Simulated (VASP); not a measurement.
# LaI (P6_3/mmc) in VASP: notebook

LaI is run at these levels: r2SCAN; tasks: single point.

Program: VASP 6.6.1. These are calculated values, not measurements. Logs are shortened: lines on timing, memory, paths and dates and some standing lists are left out, and cuts for length are marked.

### Step 1. The cell of the first run

Symmetry: P6_3/mmc, No. 194, hexagonal system. Conventional cell: a = 3.931 Å, b = 3.931 Å, c = 9.631 Å, α = 90.00°, β = 90.00°, γ = 120.00°. La (site symmetry -3m) has 6 I at 3.31 Å and 6 La at 3.93 Å within 4.4 Å. I (site symmetry -6m2) has 6 La at 3.31 Å and 6 I at 3.93 Å within 4.4 Å.

### Step 2. Single point, r2SCAN

The input, POSCAR:

```
LaI
1.0
    3.9310953563      0.0000000000      0.0000000000
   -1.9655476781      3.4044284432      0.0000000000
    0.0000000000      0.0000000000      9.6312521500
La I
2 2
Direct
    0.0000000000      0.0000000000      0.0000000000
    0.0000000000      0.0000000000      0.5000000000
    0.3333333333      0.6666666667      0.2500000000
    0.6666666667      0.3333333333      0.7500000000
```

The input, INCAR.step1:

```
SYSTEM = LaI
  PREC = Accurate
  ENCUT = 520
  ISMEAR = -1
  SIGMA = 0.1
  LREAL = .False.
  LASPH = .True.
  NELM = 80
  NBANDS = 26
  GGA = PE
  ALGO = Normal
  EDIFF = 1E-4
  LWAVE = .True.
  LCHARG = .False.
```

The input, INCAR.step2:

```
SYSTEM = LaI
  PREC = Accurate
  ENCUT = 520
  EDIFF = 1E-6
  ISMEAR = -1
  SIGMA = 0.1
  LREAL = .False.
  LASPH = .True.
  NELM = 80
  ALGO = Normal
  ISIF = 2
  LWAVE = .False.
  LCHARG = .False.
  METAGGA = R2SCAN
  LMIXTAU = .True.
  NBANDS = 26
  ISTART = 1
```

The input, KPOINTS:

```
Automatic mesh
0
Gamma
  10 10 4
  0 0 0
```

Potentials or basis: VASP PAW PBE potentials, release 64 (La, I).

Started as:

```sh
$ cat potpaw_PBE.64/La/POTCAR potpaw_PBE.64/I/POTCAR > POTCAR
$ cp INCAR.step1 INCAR
$ mpirun -np 1 vasp_std > vasp.out
$ cp INCAR.step2 INCAR
$ mpirun -np 1 vasp_std > vasp.out
```

OUTCAR:

```text
SYSTEM = LaI
   PREC = Accurate
   ENCUT = 520
   EDIFF = 1E-6
   ISMEAR = -1
   LREAL = .False.
   LASPH = .True.
   NELM = 80
   ISIF = 2
   METAGGA = R2SCAN
   ISTART = 1

 ion  position               nearest neighbor table
   1  0.000  0.000  0.000-   3 3.31   4 3.31   3 3.31   4 3.31   4 3.31   3 3.31
   2  0.000  0.000  0.500-   3 3.31   4 3.31   3 3.31   4 3.31   4 3.31   3 3.31
   3  0.333  0.667  0.250-   1 3.31   2 3.31   1 3.31   2 3.31   1 3.31   2 3.31
   4  0.667  0.333  0.750-   1 3.31   2 3.31   1 3.31   2 3.31   1 3.31   2 3.31

  LATTYP: Found a hexagonal cell.
 ALAT       =     3.9310953563
 C/A-ratio  =     2.4500174321

  Lattice vectors:

 A1 = (   3.9310953563,   0.0000000000,   0.0000000000)
 A2 = (  -1.9655476781,   3.4044284432,   0.0000000000)
 A3 = (   0.0000000000,   0.0000000000,   9.6312521500)

Analysis of symmetry for initial positions (statically):
=====================================================================
 Subroutine PRICEL returns:
 Original cell was already a primitive cell.

 Routine SETGRP: Setting up the symmetry group for a
 hexagonal supercell.

 Subroutine GETGRP returns: Found 24 space group operations
 (whereof 12 operations were pure point group operations)
 out of a pool of 24 trial point group operations.

The static configuration has the point symmetry D_3d.
 The point group associated with its full space group is D_6h.

Analysis of symmetry for dynamics (positions and initial velocities):
=====================================================================
 Subroutine PRICEL returns:
 Original cell was already a primitive cell.

 Routine SETGRP: Setting up the symmetry group for a
 hexagonal supercell.

 Subroutine GETGRP returns: Found 24 space group operations
 (whereof 12 operations were pure point group operations)
 out of a pool of 24 trial point group operations.

The dynamic configuration has the point symmetry D_3d.
 The point group associated with its full space group is D_6h.

 Subroutine INISYM returns: Found 24 space group operations
 (whereof 12 operations are pure point group operations),
 and found     1 'primitive' translations

----------------------------------------------------------------------------------------

                                     Primitive cell

  volume of cell :     128.8963

  direct lattice vectors                    reciprocal lattice vectors
     3.931095356  0.000000000  0.000000000     0.254382026  0.146867531  0.000000000
    -1.965547678  3.404428443  0.000000000     0.000000000  0.293735062  0.000000000
     0.000000000  0.000000000  9.631252150     0.000000000  0.000000000  0.103828659

  length of vectors
     3.931095356  3.931095356  9.631252150     0.293735062  0.293735062  0.103828659

  position of ions in fractional coordinates (direct lattice)
     0.000000000  0.000000000  0.000000000
     0.000000000  0.000000000  0.500000000
     0.333333333  0.666666667  0.250000000
     0.666666667  0.333333333  0.750000000

  ion indices of the primitive-cell ions
   primitive index   ion index
                 1           1
                 2           2
                 3           3
                 4           4

----------------------------------------------------------------------------------------

 KPOINTS: Automatic mesh

Automatic generation of k-mesh.
 Grid dimensions read from file:
 generate k-points for:   10   10    4

 Generating k-lattice:

  Cartesian coordinates                     Fractional coordinates (reciprocal lattice)
     0.025438203  0.014686753  0.000000000     0.100000000  0.000000000  0.000000000
     0.000000000  0.029373506  0.000000000     0.000000000  0.100000000  0.000000000
     0.000000000  0.000000000  0.025957165     0.000000000  0.000000000  0.250000000

  Length of vectors
     0.029373506  0.029373506  0.025957165

  Shift w.r.t. Gamma in fractional coordinates (k-lattice)
     0.000000000  0.000000000  0.000000000

 Subroutine IBZKPT returns following result:
 ===========================================

 Found     42 irreducible k-points:

 Following reciprocal coordinates:
            Coordinates               Weight
  0.000000  0.000000  0.000000      1.000000
  0.100000  0.000000  0.000000      6.000000
  0.200000  0.000000  0.000000      6.000000
  0.300000  0.000000  0.000000      6.000000
  0.400000  0.000000  0.000000      6.000000
  0.500000  0.000000  0.000000      3.000000
[... 16 lines left out ...]
  0.300000  0.100000  0.250000     24.000000
  0.400000  0.100000  0.250000     24.000000
 [... further k-points ...]
   k-points           NKPTS =     42   k-points in BZ     NKDIM =     42   number of bands    NBANDS=     26
   number of dos      NEDOS =    301   number of ions     NIONS =      4
   total plane-waves  NPLWV =  64800
   dimension x,y,z NGX =    30 NGY =   30 NGZ =   72
   dimension x,y,z NGXF=    60 NGYF=   60 NGZF=  144
   ions per type =               2   2
   NGX,Y,Z   is equivalent  to a cutoff of  12.69, 12.69, 12.43 a.u.
   NGXF,Y,Z  is equivalent  to a cutoff of  25.37, 25.37, 24.86 a.u.
 SYSTEM =  LaI
   PREC   = accura    normal or accurate (medium, high low for compatibility)
   ISTART =      1    job   : 0-new  1-cont  2-samecut
   ICHARG =      0    charge: 1-file 2-atom 10-const
   ISPIN  =      1    spin polarized calculation?
   LNONCOLLINEAR =      F non collinear calculations
   LSORBIT =      F    spin-orbit coupling
   LASPH  =      T    aspherical Exc in radial PAW
   ENCUT  =  520.0 eV  38.22 Ry    6.18 a.u.   7.31  7.31 17.91*2*pi/ulx,y,z
   NELM   =     80;   NELMIN=  2; NELMDL=  0     # of ELM steps
   EDIFF  = 0.1E-05   stopping-criterion for ELM
   LREAL  =      F    real-space projection
   EDIFFG = 0.1E-04   stopping-criterion for IOM
   NSW    =      0    number of steps for IOM
   IBRION =     -1    ionic relax: 0-MD 1-quasi-New 2-CG
   NFREE  =      0    steps in history (QN), initial steepest desc. (CG)
   ISIF   =      2    stress and relaxation
   ISYM   =      2    0-nonsym 1-usesym 2-fastsym
   POTIM  = 0.5000    time-step for ionic-motion
   TEBEG  =    0.0;   TEEND  =   0.0 temperature during run
   PSTRESS=    0.0 pullay stress
   NELECT =      36.0000    total number of electrons
   NUPDOWN=      -1.0000    fix difference up-down
   EMIN   =  10.00;   EMAX   =-10.00  energy-range for DOS
   EFERMI =   0.00;   METHOD = LEGACY
   ISMEAR =    -1;   SIGMA  =   0.10  broadening in eV -4-tet -1-fermi 0-gaus
   EFERMI_NEDOS =   21; number of points for ismear=-14 and -15
   IALGO  =     38    algorithm
   IMIX   =      4    mixing-type and parameters
     AMIX     =   0.40;   BMIX     =  1.00
     AMIX_MAG =   1.60;   BMIX_MAG =  1.00
  volume/ion in A,a.u.               =      32.22       217.46
  Fermi-wavevector in a.u.,A,eV,Ry     =   1.070111  2.022217 15.580541  1.145137
  Thomas-Fermi vector in A             =   2.205811
   LORBIT       =      0    0 simple, 1 ext, 2 COOP (PROOUT), +10 PAW based schemes
   METAGGA = R2SCAN    functional components
   LHFCALC =     F    Hartree Fock is set to
   AEXX    =    0.0000 exact exchange contribution
   IVDW    =     0    specifies the selected vdW correction
   LEPSILON=     F    determine dielectric tensor
   LRPA    =     F    only Hartree local field effects (RPA)
 non-spin polarized calculation
  energy-cutoff  :      520.00
  volume of cell :      128.90
 maximum number of plane-waves:      3516
 NGX is ok and might be reduce to    30
   NGX = 15   NGY = 15   NGZ = 35

 number of electron      35.9999997 magnetization

 Free energy of the ion-electron system (eV)
  ---------------------------------------------------
  ext. energy  EPLUGINS =         0.00000000
  ---------------------------------------------------
  free energy    TOTEN  =      -113.64020683 eV

  energy without entropy =     -113.57247685  energy(sigma->0) =     -113.60634184

 E-fermi :   9.1762     XC(G=0): -10.2833

 val. band max:        9.1585236495   @ k =   0.2000   0.2000   0.0000
 cond. band min:       9.2377565919   @ k =   0.3000   0.3000   0.2500
 fundamental gap:      0.0792329423
 Fermi energy:         9.1761655739

 k-point     1 :       0.0000    0.0000    0.0000
  band No.  band energies     occupation
      1     -25.4473      2.00000
      2     -25.4409      2.00000
      3      -9.5985      2.00000
      4      -8.9894      2.00000
      5      -8.3529      2.00000
      6      -8.3529      2.00000
[... 18 lines left out ...]
     25      10.5439      0.00000
     26      10.7552      0.00000

 k-point     2 :       0.1000    0.0000    0.0000
  band No.  band energies     occupation
      1     -25.4391      2.00000
      2     -25.4329      2.00000
      3      -9.5489      2.00000
      4      -8.9724      2.00000
      5      -8.4783      2.00000
      6      -8.4254      2.00000
[... 18 lines left out ...]
     25      10.7486      0.00000
     26      10.7612      0.00000

 k-point     3 :       0.2000    0.0000    0.0000
  band No.  band energies     occupation
      1     -25.4176      2.00000
      2     -25.4119      2.00000
      3      -9.4139      2.00000
      4      -8.9276      2.00000
      5      -8.7566      2.00000
      6      -8.6377      2.00000
[... 18 lines left out ...]
     25      10.7740      0.00000
     26      10.8062      0.00000

 k-point     4 :       0.3000    0.0000    0.0000
  band No.  band energies     occupation
      1     -25.3908      2.00000
      2     -25.3857      2.00000
      3      -9.2497      2.00000
      4      -9.0282      2.00000
      5      -8.8945      2.00000
      6      -8.8629      2.00000
[... 18 lines left out ...]
     25      10.8032      0.00000
     26      10.8599      0.00000
[... 496 lines left out ...]
      1     -25.3993      2.00000
      2     -25.3956      2.00000
      3      -9.2552      2.00000
      4      -9.0102      2.00000
      5      -8.8534      2.00000
      6      -8.7919      2.00000
[... 18 lines left out ...]
     25      10.7842      0.00000
     26      10.8722      0.00000

 k-point    23 :       0.3000    0.1000    0.2500
  band No.  band energies     occupation
      1     -25.3751      2.00000
      2     -25.3717      2.00000
      3      -9.1841      2.00000
      4      -9.0805      2.00000
      5      -8.9785      2.00000
      6      -8.8684      2.00000
[... 18 lines left out ...]
     25      10.8109      0.00000
     26      10.9094      0.00000

 k-point    24 :       0.4000    0.1000    0.2500
  band No.  band energies     occupation
      1     -25.3599      2.00000
      2     -25.3568      2.00000
      3      -9.2880      2.00000
      4      -9.1427      2.00000
      5      -8.9479      2.00000
      6      -8.8324      2.00000
[... 18 lines left out ...]
     25      10.8511      0.00000
     26      10.8935      0.00000

 [... further k-points ...]
[... 5 lines left out ...]
  --------------------------------------------------------------------------------------
  -------------------------------------------------------------------------------------
  Total        1.5084022      1.5084022      1.5187761      0.0000000      0.0000000     -0.0000000
  in kB       18.7493926     18.7493926     18.8783395      0.0000000      0.0000000     -0.0000000
  external PRESSURE =      18.7923749 kB  Pullay stress =       0.0000000 kB

 VOLUME and BASIS-vectors are now :
 -----------------------------------------------------------------------------
  energy-cutoff  :      520.00
  volume of cell :      128.90
      direct lattice vectors                 reciprocal lattice vectors
     3.931095356  0.000000000  0.000000000     0.254382026  0.146867531  0.000000000
    -1.965547678  3.404428443  0.000000000     0.000000000  0.293735062  0.000000000
     0.000000000  0.000000000  9.631252150     0.000000000  0.000000000  0.103828659

 POSITION                                       TOTAL-FORCE (eV/Angst)
 -----------------------------------------------------------------------------------
      0.00000      0.00000      0.00000         0.000000      0.000000      0.000000
      0.00000      0.00000      4.81563         0.000000      0.000000      0.000000
     -0.00000      2.26962      2.40781        -0.000000     -0.000000      0.000000
      1.96555      1.13481      7.22344         0.000000      0.000000     -0.000000
 -----------------------------------------------------------------------------------
    total drift:                               -0.000000     -0.000000      0.000000

  FREE ENERGIE OF THE ION-ELECTRON SYSTEM (eV)
  ---------------------------------------------------
  free  energy   TOTEN  =      -113.6402068345 eV

  energy  without entropy=     -113.5724768472  energy(sigma->0) =     -113.60634184
```

Run time: 16 min. Hardware: 1 thread of Intel Xeon Platinum 8259CL at 2.50GHz (Skylake/Cascade Lake), shared host; peak memory 0.36 GiB.

What came out:

```yaml
Free_energy: -113.6402 eV
Pressure: 1.9 GPa
Band_gap_on_the_k_mesh: zero (bands 18 and 19 overlap by 0.44 eV)
```

Caveat: the PAW data sets were made with another functional, which shifts forces and pressure a little; spin-orbit coupling is left out, which moves the levels of the heavy elements.

(Continued in part 2 of 2.)

The gap in the log of VASP goes by the Fermi energy; the results here count the filled bands.